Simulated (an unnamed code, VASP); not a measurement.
**MgO: VASP beside the unnamed code**

Wanted: the spread between two codes on one cell, functional and k mesh. The cell is taken from a series of runs on this material, whose earlier steps may have relaxed, scaled, displaced or heated it; both programs get it as it stands.

Method: plane waves, with VASP 6.6.1 beside it; PBEsol, in the unnamed code.

### 1. Set-up

The structure is hexagonal, space group P6_3/mmc (No. 194). The conventional cell has a = 3.494 Å, b = 3.494 Å, c = 4.194 Å, α = 90.00°, β = 90.00°, γ = 120.00°. Mg has 5 O at 2.02 to 2.10 Å nearest. O has 5 Mg at 2.02 to 2.10 Å nearest. Farther neighbours and most contacts between anions are not listed.

### 2. The unnamed code: relaxation of cell and atoms, PBEsol, pair 1

The unnamed code runs on its default PAW (the set named soft_2) files.

The relaxed volume is the usual yardstick between codes: in a stiff, nearly cubic crystal its relative difference is about their pressure difference at one cell divided by the bulk modulus.

The input, input.yaml:

```yaml
crystal:
  lattice:
    - [3.4939500481, 0.0, 0.0]
    - [-1.7469750241, 3.0258495012, 0.0]
    - [0.0, 0.0, 4.1940264038]
  atoms:
    - { symbol: Mg, position: [0.6666666667, 0.3333333333, 0.75] }
    - { symbol: Mg, position: [0.3333333333, 0.6666666667, 0.25] }
    - { symbol: O, position: [0.6666666667, 0.3333333333, 0.25] }
    - { symbol: O, position: [0.3333333333, 0.6666666667, 0.75] }
kpoints:
  mp_grid: { grid: [9, 9, 6] }
hamiltonian:
  xc: pbesol
scf:
  occupations: { method: fixed }
output:
  forces: true
  stress: true
  eigenvalues: true
relax:
  adjacent_minimum: "off"
  f_tol: 0.001
  max_steps: 60
  cell: { stress_tol: 0.01 }
```

Launch:

```
> dft run input.yaml --threads 2 --pin off --max-ram 5120MiB --backend cpu --events-out ev --progress --plain --runs-dir out
```

Numbers of over 12 decimals in the logs are rounded to 6 here.

What it wrote:

```text
Engine: dft, aarch64-unknown-linux-gnu
Pseudopotentials: kind: paw
Pseudopotential: Mg, paw, valence charge 10, recommended cutoff 420 eV (normal), Mg.paw
Pseudopotential: O, paw, valence charge 6, recommended cutoff 420 eV (normal), O.paw
Functional definition: PBEsol
  exchange = pbesol_x
  correlation = pbesol_c
Crystal: 4 atoms, lattice volume = 44.340 Å³
Basis set: ecut = 420 eV, 837 PW (Γ), exchange–correlation on 48×48×60 points (8 copies of the dense FFT grid, shifted against one another)
Bands: 20, of which v1, the nominal top of the filled ones, is band 16 counted from 1 (15 counted from 0)
Symmetry: 24 space group operations
Space group: P63/mmc (ITA 194), of the structure as read, at distance tolerance 3.5e-5 Å
k-points: 48 of 486
Non-local potential: Mg, projectors of the file, l = 0: 3, l = 1: 2, l = 2: 1
Non-local potential: O, projectors of the file, l = 0: 2, l = 1: 2, l = 2: 1
PAW form: soft (Blöchl's): semilocal exchange-correlation on the pseudo side does not see the compensation charge
PAW frozen core: Mg, regenerated for the run's functional, and the local potential with it (the file was generated under x = pbe(κ = 0.804, μ = 0.219515), c = pbe(β = 0.066725))
PAW frozen core: O, regenerated for the run's functional, and the local potential with it (the file was generated under x = pbe(κ = 0.804, μ = 0.219515), c = pbe(β = 0.066725))
PAW one-centre angular grid: Mg, 110 points (default); XC on 64 Gauss nodes
PAW one-centre angular grid: O, 110 points (default); XC on 64 Gauss nodes
Initial density: superposition of atomic densities (neutral atoms: chi_scale 0, normalization atom), corrected by the library's trained network
Initial wavefunctions: pseudopotential atomic-orbital guess
Functional: x = pbesol(κ = 0.804, μ = 0.123457), c = pbesol(β = 0.046)
SCF iter   1: F=—  HF=-4951.501338 eV  |F-HF|=—  |Δ(HF+E_count)|=         —  Δρ=1.37e-2  dr2=6.77e-2  ethr=1.77e-3  ⟨swp⟩=4.7  Hψ=3957  notcnv=0  defer=94
preconditioner: auto → Resta (q_TF=auto, 2.584 Å⁻¹)  ε∞=3.3  [insulator: Δε(μ)=3.112 eV  Ē_g=14.705 eV  n_scr=20 (ndim 8)  ℏωp=22.3 eV  f_vac=0.058  ε∞_Penn≈3.3]
SCF iter   2: F=—  HF=-4951.482076 eV  |F-HF|=—  |Δ(HF+E_count)|=   1.93e-2  Δρ=2.40e-3  dr2=8.56e-4  ethr=2.11e-4  ⟨swp⟩=2.0  Hψ=1697  notcnv=0  defer=95
SCF iter   3: F=—  HF=-4951.481881 eV  |F-HF|=—  |Δ(HF+E_count)|=   1.96e-4  Δρ=9.06e-4  dr2=2.11e-4  ethr=2.67e-6  ⟨swp⟩=3.0  Hψ=1823  notcnv=0  defer=96
SCF iter   4: F=—  HF=-4951.481906 eV  |F-HF|=—  |Δ(HF+E_count)|=   2.57e-5  Δρ=2.40e-4  dr2=1.99e-5  ethr=6.61e-7  ⟨swp⟩=2.0  Hψ=1719  notcnv=0  defer=46
SCF iter   5: F=—  HF=-4951.482242 eV  |F-HF|=—  |Δ(HF+E_count)|=   3.36e-4  Δρ=3.04e-5  dr2=4.30e-7  ethr=6.20e-8  ⟨swp⟩=2.1  Hψ=1353  notcnv=0
SCF iter   6: F=-4951.482243 eV  HF=-4951.482243 eV  |F-HF|=8.41e-9  |Δ(HF+E_count)|=   4.48e-7  Δρ=4.51e-6  dr2=1.40e-8  ethr=3.13e-10  ⟨swp⟩=6.0  Hψ=4177  notcnv=0
SCF 1 converged in 6 iterations: F = -4951.482243 eV  dr2 = 1.40e-8
  greatest PAW one-centre occupation: 1.000 electrons in one spin orbital (limit 2), on the Mg atom at site 1 (counted from 0), in its partial waves of l = 0
relax step   1: F+E_penalty+E_count = -4951.48224287 eV  Δ(F+E_penalty+E_count) = +0.000e0 eV  max|allowed force component| = 6.953e-17 eV/Å  Δτ_max = 0.0000 Å  P = +0.003 GPa  Ω = 44.340 Å³  (6 SCF iters, dr2 threshold 1.00e-7 eV, accepted)
Initial density: handed on by an earlier stage of this run
Initial wavefunctions: pseudopotential atomic-orbital guess (no wavefunctions were taken with the density)
iter 1 solved again at ethr=9.76e-9 eV; its pass at ethr=3.10e-3 eV (dr2=3.12e-6 eV) is discarded
SCF iter   1: F=—  HF=-4951.481911 eV  |F-HF|=—  |Δ(HF+E_count)|=         —  Δρ=1.04e-5  dr2=2.44e-8  ethr=9.76e-9  ⟨swp⟩=3.4  Hψ=6781  notcnv=0  defer=95
preconditioner: auto → Resta (q_TF=auto, 2.584 Å⁻¹)  ε∞=3.3  [insulator: Δε(μ)=3.275 eV  Ē_g=14.819 eV  n_scr=20 (ndim 8)  ℏωp=22.3 eV  f_vac=0.056  ε∞_Penn≈3.3]
SCF iter   2: F=—  HF=-4951.482243 eV  |F-HF|=—  |Δ(HF+E_count)|=   3.32e-4  Δρ=4.51e-6  dr2=7.43e-9  ethr=7.62e-11  ⟨swp⟩=3.0  Hψ=2096  notcnv=0  defer=95
SCF iter   3: F=—  HF=-4951.482243 eV  |F-HF|=—  |Δ(HF+E_count)|=   3.21e-9  Δρ=2.62e-6  dr2=3.48e-9  ethr=2.32e-11  ⟨swp⟩=1.1  Hψ=991  notcnv=0  defer=95
SCF iter   4: F=—  HF=-4951.482243 eV  |F-HF|=—  |Δ(HF+E_count)|=   2.81e-9  Δρ=1.39e-6  dr2=2.65e-10  ethr=1.09e-11  ⟨swp⟩=2.4  Hψ=1479  notcnv=0  defer=95
SCF iter   5: F=—  HF=-4951.482243 eV  |F-HF|=—  |Δ(HF+E_count)|=  6.18e-11  Δρ=8.65e-7  dr2=9.61e-11  ethr=1.00e-12  ⟨swp⟩=2.3  Hψ=1425  notcnv=0  defer=95
SCF iter   6: F=—  HF=-4951.482243 eV  |F-HF|=—  |Δ(HF+E_count)|=  6.64e-11  Δρ=4.91e-7  dr2=2.43e-11  ethr=1.00e-12  ⟨swp⟩=1.0  Hψ=960  notcnv=0  defer=95
SCF iter   7: F=—  HF=-4951.482243 eV  |F-HF|=—  |Δ(HF+E_count)|=  4.27e-11  Δρ=1.33e-7  dr2=1.96e-12  ethr=1.00e-12  ⟨swp⟩=1.0  Hψ=960  notcnv=0  defer=95
SCF iter   8: F=-4951.482243 eV  HF=-4951.482243 eV  |F-HF|=9.09e-13  |Δ(HF+E_count)|=  4.55e-12  Δρ=3.94e-8  dr2=1.52e-13  ethr=1.00e-12  ⟨swp⟩=7.9  Hψ=4329  notcnv=0
SCF 2 converged in 8 iterations: F = -4951.482243 eV  dr2 = 1.52e-13
relax step   2: F+E_penalty+E_count = -4951.48224287 eV  Δ(F+E_penalty+E_count) = -1.612e-9 eV  max|allowed force component| = 2.790e-17 eV/Å  Δτ_max = 0.0000 Å  P = +0.003 GPa  Ω = 44.340 Å³  stress off target by 5.02e-3 GPa  SCF on the basis re-selected at this cell (its energy is not comparable with the rows above)  (8 SCF iters)
basis re-selected at this cell: Δ(F+E_penalty+E_count) = -1.612e-9 eV, ΔP = +0.000 GPa vs the last step (what re-selecting the basis moved, of the pressure what is left beyond the Pulay correction that the steps carried, after the strain that the cell walked since its last selection, with what the two solves' SCF thresholds leave and, on support functions, any second-order correction that the steps lacked; it is no m [...]
SCF converged after 8 iterations
Free energy (F): -4951.482243 eV
Harris-Foulkes:  -4951.482243 eV  (|F-HF|=9.09e-13)
Internal energy: -4951.482243 eV  (E = F + TS)
E sigma→0 (E₀):  -4951.482243 eV
Fermi energy:    6.000030 eV
--- Per-component energies (eV) ---
  E_band       = -648.029471
  E_kinetic    = 508.355432
  E_local      = -3652.628139  (includes V_loc(G=0)·N_el)
  E_nonlocal   = 287.753492
  E_hartree    = 1298.581836
  E_xc         = -206.867940
  E_vxc        = -266.477654  (∫ρ·V_xc dr)
  E_paw        = -866.028998  (= ΣΔE_a)
  E_vpaw       = -122.201265  (= ΣTr[D̂ρ^β])
  E_aug_tail   = 0.004978  (compensation charges beyond the density's cutoff)
  E_ewald      = -2320.841205
  E_core_change = 0.188300  (= ΣΔE_core)
  E_smearing   = -0.000000  (= −TS)
  E_closure    = -0.000000  (closes the sum)
  Σ components = -4951.482243   (vs F -4951.482243, Δ=0.00e0)
--- Forces (eV/Å), atoms counted from 1 ---
  atom   1  Mg     0.00000000     0.00000000     0.00000000
  atom   2  Mg    -0.00000000     0.00000000     0.00000000
  atom   3  O      0.00000000     0.00000000     0.00000000
  atom   4  O     -0.00000000    -0.00000000     0.00000000
  max |Σ_I F_I| component: 3.64e-17 eV/Å
--- Stress (GPa, compression-positive) ---
        0.002556       0.000000       0.000000
        0.000000       0.002556       0.000000
        0.000000       0.000000       0.005015
  P = ⅓ Tr σ = 0.0034 GPa (0.034 kbar)
--- Band table (eV; the first three rows and the last of 48) ---
  k-point 0: bands = [... 12 lower, 4.2727, 5.1980, 5.1980, 6.0000, 9.2748, 15.3162, 18.0236, 18.3883]
  k-point 1: bands = [... 12 lower, 4.3295, 5.1312, 5.1312, 5.4821, 9.8283, 14.8065, 18.2917, 18.2917]
  k-point 2: bands = [... 12 lower, 4.4896, 4.4944, 4.9525, 4.9525, 10.9797, 13.6579, 18.3127, 18.3127]
  k-point 47: bands = [... 12 lower, 3.5136, 3.5136, 5.6205, 5.6205, 13.9784, 13.9784, 16.6867, 16.6867]
--- Relaxed structure (1 steps of the walk, 1 accepted, 1 SCFs on fresh bases) ---
  F+E_penalty+E_count = -4951.48224287 eV   max|allowed force component| = 2.790e-17 eV/Å   (the final SCF, on the basis selected at the relaxed cell)
  cell:  # Å, volume = 44.3399 Å³
    - [3.493950, 2.886752788892614e-11, 0.0]
    - [-1.746975, 3.025850, 0.0]
    - [0.0, 0.0, 4.1940264038]
  atoms:
    - { symbol: Mg, position: [0.666667, 0.333333, 0.750000] }
    - { symbol: Mg, position: [0.333333, 0.666667, 0.25] }
    - { symbol: O, position: [0.666667, 0.333333, 0.25] }
    - { symbol: O, position: [0.333333, 0.666667, 0.750000] }
```

Run time: 4.3 s. Hardware: 2 threads of Arm Neoverse N1, shared host.

In the SCF lines HF is the Harris–Foulkes energy and dr2 the Hartree energy of the density residual, in eV; the loop may stop once dr2 is under the threshold and the program's other checks hold. Hψ counts applications of the Hamiltonian.

### 3. VASP: relaxation of cell and atoms, PBEsol, pair 1

The same cell, functional and mesh now go to VASP, with its own data sets.

Lines of VASP's logs that name or quote its potential files are left out.

The input, INCAR:

```
SYSTEM = MgO
PREC = Accurate
ENCUT = 600
EDIFF = 1E-07
NELM = 120
ISMEAR = 0
SIGMA = 0.01
LREAL = .FALSE.
ALGO = Normal
GGA = PS
NBANDS = 14
LORBIT = 11
LWAVE = .FALSE.
LCHARG = .FALSE.
ISIF = 3
IBRION = 2
NSW = 80
EDIFFG = -0.005
LASPH = .TRUE.
GGA_COMPAT = .FALSE.
NELMIN = 4
EFERMI = MIDGAP
KPAR = 2
```

The input, POSCAR:

```
MgO
1.0
    3.4939500000      0.0000000000      0.0000000000
   -1.7469750000      3.0258500000      0.0000000000
    0.0000000000      0.0000000000      4.1940260000
Mg O
2 2
Direct
    0.6666668320      0.3333333334      0.7500000000
    0.3333334986      0.6666666668      0.2500000000
    0.6666668320      0.3333333334      0.2500000000
    0.3333334986      0.6666666668      0.7500000000
```

The input, KPOINTS:

```
Automatic mesh
0
Gamma
9 9 6
0 0 0
```

PAW data sets: Mg and O (PBE family, release 64).

Launch:

```
> mpirun -np 2 vasp_std
```

What it wrote:

```text
[banner, memory and clock lines left out]
running    2 mpi-ranks, on    1 nodes
 distrk:  each k-point on    1 cores,    2 groups
 distr:  one band on    1 cores,    1 groups

 POSCAR found type information on POSCAR MgO
 POSCAR found :  2 types and       4 ions
|                                                                             |
|               ----> ADVICE to this user running VASP <----                  |
|                                                                             |
|     You enforced a specific xc type in the INCAR file but a different       |
|     [... a line on the potential file left out ...]
|     I HOPE YOU KNOW WHAT YOU ARE DOING!                                     |
|                                                                             |

 LDA part: xc-table for (Slater+PW92), standard interpolation
 POSCAR, INCAR and KPOINTS ok, starting setup
 FFT: planning ... GRIDC
 FFT: planning ... GRID_SOFT
 FFT: planning ... GRID
 WAVECAR not read
 entering main loop
       N       E                     dE             d eps       ncg     rms          rms(c)
DAV:   1     0.746194862933E+02    0.74619E+02   -0.83123E+03  1344   0.114E+03
DAV:   2    -0.231942404733E+02   -0.97814E+02   -0.88207E+02  1742   0.231E+02
DAV:   3    -0.283501447847E+02   -0.51559E+01   -0.51338E+01  1746   0.553E+01
DAV:   4    -0.283761586090E+02   -0.26014E-01   -0.26012E-01  1494   0.457E+00
DAV:   5    -0.283762988984E+02   -0.14029E-03   -0.14029E-03  1716   0.328E-01    0.104E+01
DAV:   6    -0.248733812819E+02    0.35029E+01   -0.10857E+01  1476   0.266E+01    0.353E+00
DAV:   7    -0.248032611779E+02    0.70120E-01   -0.19566E-01  1428   0.364E+00    0.208E+00
DAV:   8    -0.247672600647E+02    0.36001E-01   -0.96340E-02  1530   0.365E+00    0.498E-01
DAV:   9    -0.247645776369E+02    0.26824E-02   -0.15466E-02  1686   0.111E+00    0.142E-01
DAV:  10    -0.247648007305E+02   -0.22309E-03   -0.86456E-04  1380   0.292E-01    0.245E-02
DAV:  11    -0.247648086085E+02   -0.78781E-05   -0.32456E-05  1620   0.501E-02    0.131E-02
DAV:  12    -0.247648091932E+02   -0.58472E-06   -0.21572E-06  1512   0.119E-02    0.846E-03
DAV:  13    -0.247648080389E+02    0.11543E-05   -0.46691E-06  1662   0.182E-02    0.814E-04
DAV:  14    -0.247648080734E+02   -0.34451E-07   -0.66650E-08   876   0.242E-03
   1 F= -.24764808E+02 E0= -.24764808E+02  d E =-.247648E+02
 curvature:   0.00 expect dE= 0.000E+00 dE for cont linesearch  0.000E+00
 trial: gam= 0.00000 g(F)=  0.485E-41 g(S)=  0.744E-03 ort = 0.000E+00 (trialstep = 0.100E+01)
 search vector abs. value=  0.744E-03
 bond charge predicted
       N       E                     dE             d eps       ncg     rms          rms(c)
DAV:   1    -0.247681667909E+02   -0.33588E-02   -0.47689E-02  1386   0.210E+00    0.419E-01
DAV:   2    -0.247651137120E+02    0.30531E-02   -0.11726E-02  1458   0.913E-01    0.426E-02
DAV:   3    -0.247650780472E+02    0.35665E-04   -0.25016E-04  1410   0.147E-01    0.241E-02
DAV:   4    -0.247650639628E+02    0.14084E-04   -0.16544E-05  1626   0.395E-02    0.854E-03
DAV:   5    -0.247650633039E+02    0.65891E-06   -0.33044E-06  1614   0.146E-02    0.153E-03
DAV:   6    -0.247650636102E+02   -0.30637E-06   -0.61304E-08   900   0.217E-03    0.132E-04
DAV:   7    -0.247650636075E+02    0.26903E-08   -0.31596E-09   750   0.527E-04
   2 F= -.24765064E+02 E0= -.24765064E+02  d E =-.255534E-03
 trial-energy change:   -0.000256  1 .order   -0.000252   -0.000744    0.000240
 step:   0.7601(harm=  0.7557)  dis= 0.00000  next Energy=   -24.765092 (dE=-0.284E-03)
 bond charge predicted
       N       E                     dE             d eps       ncg     rms          rms(c)
DAV:   1    -0.247652719164E+02   -0.20831E-03   -0.27429E-03  1386   0.503E-01    0.101E-01
DAV:   2    -0.247650954104E+02    0.17651E-03   -0.67785E-04  1440   0.220E-01    0.102E-02
DAV:   3    -0.247650931277E+02    0.22826E-05   -0.14232E-05  1398   0.352E-02    0.574E-03
DAV:   4    -0.247650923177E+02    0.81004E-06   -0.95243E-07  1632   0.947E-03    0.205E-03
DAV:   5    -0.247650922340E+02    0.83700E-07   -0.18683E-07  1010   0.351E-03
   3 F= -.24765092E+02 E0= -.24765092E+02  d E =-.284161E-03
 curvature:  -0.38 expect dE=-0.379E-07 dE for cont linesearch -0.450E-09
 trial: gam= 0.00140 g(F)=  0.471E-41 g(S)=  0.100E-06 ort =-0.941E-06 (trialstep = 0.952E+00)
 search vector abs. value=  0.993E-07
 reached required accuracy - stopping structural energy minimisation
```

OUTCAR, selected parts (step 3):

```text
ion  position               nearest neighbor table
   1  0.667  0.333  0.750-   4 2.02   4 2.02   4 2.02   3 2.10   3 2.10   2 2.91   2 2.91   2 2.91
                             2 2.91   2 2.91   2 2.91
   2  0.333  0.667  0.250-   3 2.02   3 2.02   3 2.02   4 2.10   4 2.10   1 2.91   1 2.91   1 2.91
                             1 2.91   1 2.91   1 2.91
   3  0.667  0.333  0.250-   2 2.02   2 2.02   2 2.02   1 2.10   1 2.10
   4  0.333  0.667  0.750-   1 2.02   1 2.02   1 2.02   2 2.10   2 2.10

  LATTYP: Found a hexagonal cell.
 ALAT       =     3.4939500000
 C/A-ratio  =     1.2003680648

 Subroutine GETGRP returns: Found 24 space group operations
 (whereof 12 operations were pure point group operations)

The static configuration has the point symmetry D_3d.
 The point group associated with its full space group is D_6h.

 Found     48 irreducible k-points:

   k-points           NKPTS =     48   k-points in BZ     NKDIM =     48   number of bands    NBANDS=     14

   dimension x,y,z NGX =    28 NGY =   28 NGZ =   36
   dimension x,y,z NGXF=    56 NGYF=   56 NGZF=   72

   ENCUT  =  600.0 eV  44.10 Ry    6.64 a.u.   6.98  6.98  8.38*2*pi/ulx,y,z

   NELECT =      16.0000    total number of electrons

 k-points in reciprocal lattice and weights: Automatic mesh
   0.00000000  0.00000000  0.00000000       0.002
   0.11111111  0.00000000  0.00000000       0.012
   0.22222222 -0.00000000  0.00000000       0.012
   0.33333333  0.00000000  0.00000000       0.012
   0.44444444 -0.00000000  0.00000000       0.012
   0.11111111  0.11111111  0.00000000       0.012
   0.22222222  0.11111111  0.00000000       0.025
   0.33333333  0.11111111  0.00000000       0.025
   0.44444444  0.11111111  0.00000000       0.012
[...]
0.33333333  0.22222222  0.50000000       0.025
   0.33333333  0.33333333  0.50000000       0.004

 average (electrostatic) potential at core
       1 -35.8733       2 -35.8733       3 -70.8158       4 -70.8158

 E-fermi :   3.5017

 k-point     1 :       0.0000    0.0000    0.0000
  band No.  band energies     occupation
    ...
      4       0.1085      2.00000
      5       0.1085      2.00000
      6       1.0452      2.00000
      7       1.0452      2.00000
      8       1.8556      2.00000
      9       5.1478      0.00000
     10      11.2053      0.00000
     11      13.9130      0.00000
     12      14.2486      0.00000
     13      14.2486      0.00000
    ...

 k-point     2 :       0.1111    0.0000    0.0000
  band No.  band energies     occupation
    ...
      4      -0.0896      2.00000
      5       0.0113      2.00000
      6       0.7370      2.00000
      7       1.1031      2.00000
      8       1.7546      2.00000
      9       5.6857      0.00000
     10      11.5263      0.00000
     11      13.5182      0.00000
     12      13.6826      0.00000
     13      14.4770      0.00000
    ...

 k-point     3 :       0.2222   -0.0000    0.0000
  band No.  band energies     occupation
    ...
      4      -0.6728      2.00000
      5      -0.1920      2.00000
      6       0.3040      2.00000
      7       1.2076      2.00000
      8       1.4671      2.00000
      9       6.8215      0.00000
     10      12.0201      0.00000
     11      12.6990      0.00000
     12      12.9557      0.00000
     13      15.0845      0.00000
    ...

  Total        0.0014664      0.0014664     -0.0020047      0.0000000     -0.0000000      0.0000000
  in kB        0.0531972      0.0531973     -0.0727233      0.0000000     -0.0000000      0.0000000
  external PRESSURE =       0.0112237 kB  Pullay stress =       0.0000000 kB

  energy-cutoff  :      600.00
  volume of cell :       44.17
      direct lattice vectors                 reciprocal lattice vectors
     3.489624472  0.000000000  0.000000000     0.286563786  0.165447649  0.000000000
    -1.744812236  3.022103981 -0.000000000     0.000000000  0.330895299  0.000000000
     0.000000000 -0.000000000  4.187925884     0.000000000  0.000000000  0.238781685

 POSITION                                       TOTAL-FORCE (eV/Angst)
 -----------------------------------------------------------------------------------
      1.74481      1.00737      3.14094        -0.000000     -0.000000      0.000000
      0.00000      2.01474      1.04698         0.000000      0.000000      0.000000
      1.74481      1.00737      1.04698         0.000000      0.000000      0.000000
      0.00000      2.01474      3.14094        -0.000000     -0.000000      0.000000
 -----------------------------------------------------------------------------------
    total drift:                               -0.000770     -0.000015      0.000000

  FREE ENERGIE OF THE ION-ELECTRON SYSTEM (eV)
  ---------------------------------------------------
  free  energy   TOTEN  =       -24.7650922340 eV

  energy  without entropy=      -24.7650922340  energy(sigma->0) =      -24.76509223

 reached required accuracy - stopping structural energy minimisation

 total charge
# of ion       s       p       d       tot
------------------------------------------
    1        0.158   0.186   0.081   0.426
    2        0.158   0.186   0.081   0.426
    3        1.536   3.540   0.000   5.076
    4        1.536   3.540   0.000   5.076
--------------------------------------------------
tot          3.389   7.453   0.162  11.004

[... 3 further parts left out ...]
```

### 4. Differences

Known differences besides the potentials themselves: fixed occupations in the unnamed code, narrow Gaussian smearing in VASP; the data sets hold 32 valence electrons in the unnamed code (on its default PAW (the set named soft_2) files) and 16 in VASP; the cutoff is 420 eV in the unnamed code and 600 eV in VASP; the unnamed code makes its cores anew for this functional, VASP keeps those of its PBE data sets; the unnamed code adds a Pulay correction to the stress that steers its cell, VASP none. Total energies have different zeros and are not compared.

Compared:

```csv
quantity,unnamed code,VASP,difference
volume (Å³),44.34,44.17,+0.39 %
"edge a after relaxation, in the typed setting (Å)",3.494,3.490,+0.13 %
"edge c after relaxation, in the typed setting (Å)",4.194,4.188,+0.15 %
```

[end of part 1 of 2]

[Lines on the potential files, build, host, timing and source positions are cut from VASP's logs without a mark.]

[Logs are printed without paths, hosts, clocks, repeated set-up lines and the standing remarks that a program may print on its own settings, such as how far it seeks lower states.]

[Hosts, paths, dates, database ids (printed as entryN), source tags and the programs' standing remarks are cut or masked in the printed files.]

[VASP runs that did not converge can be left out without a line of their own.]
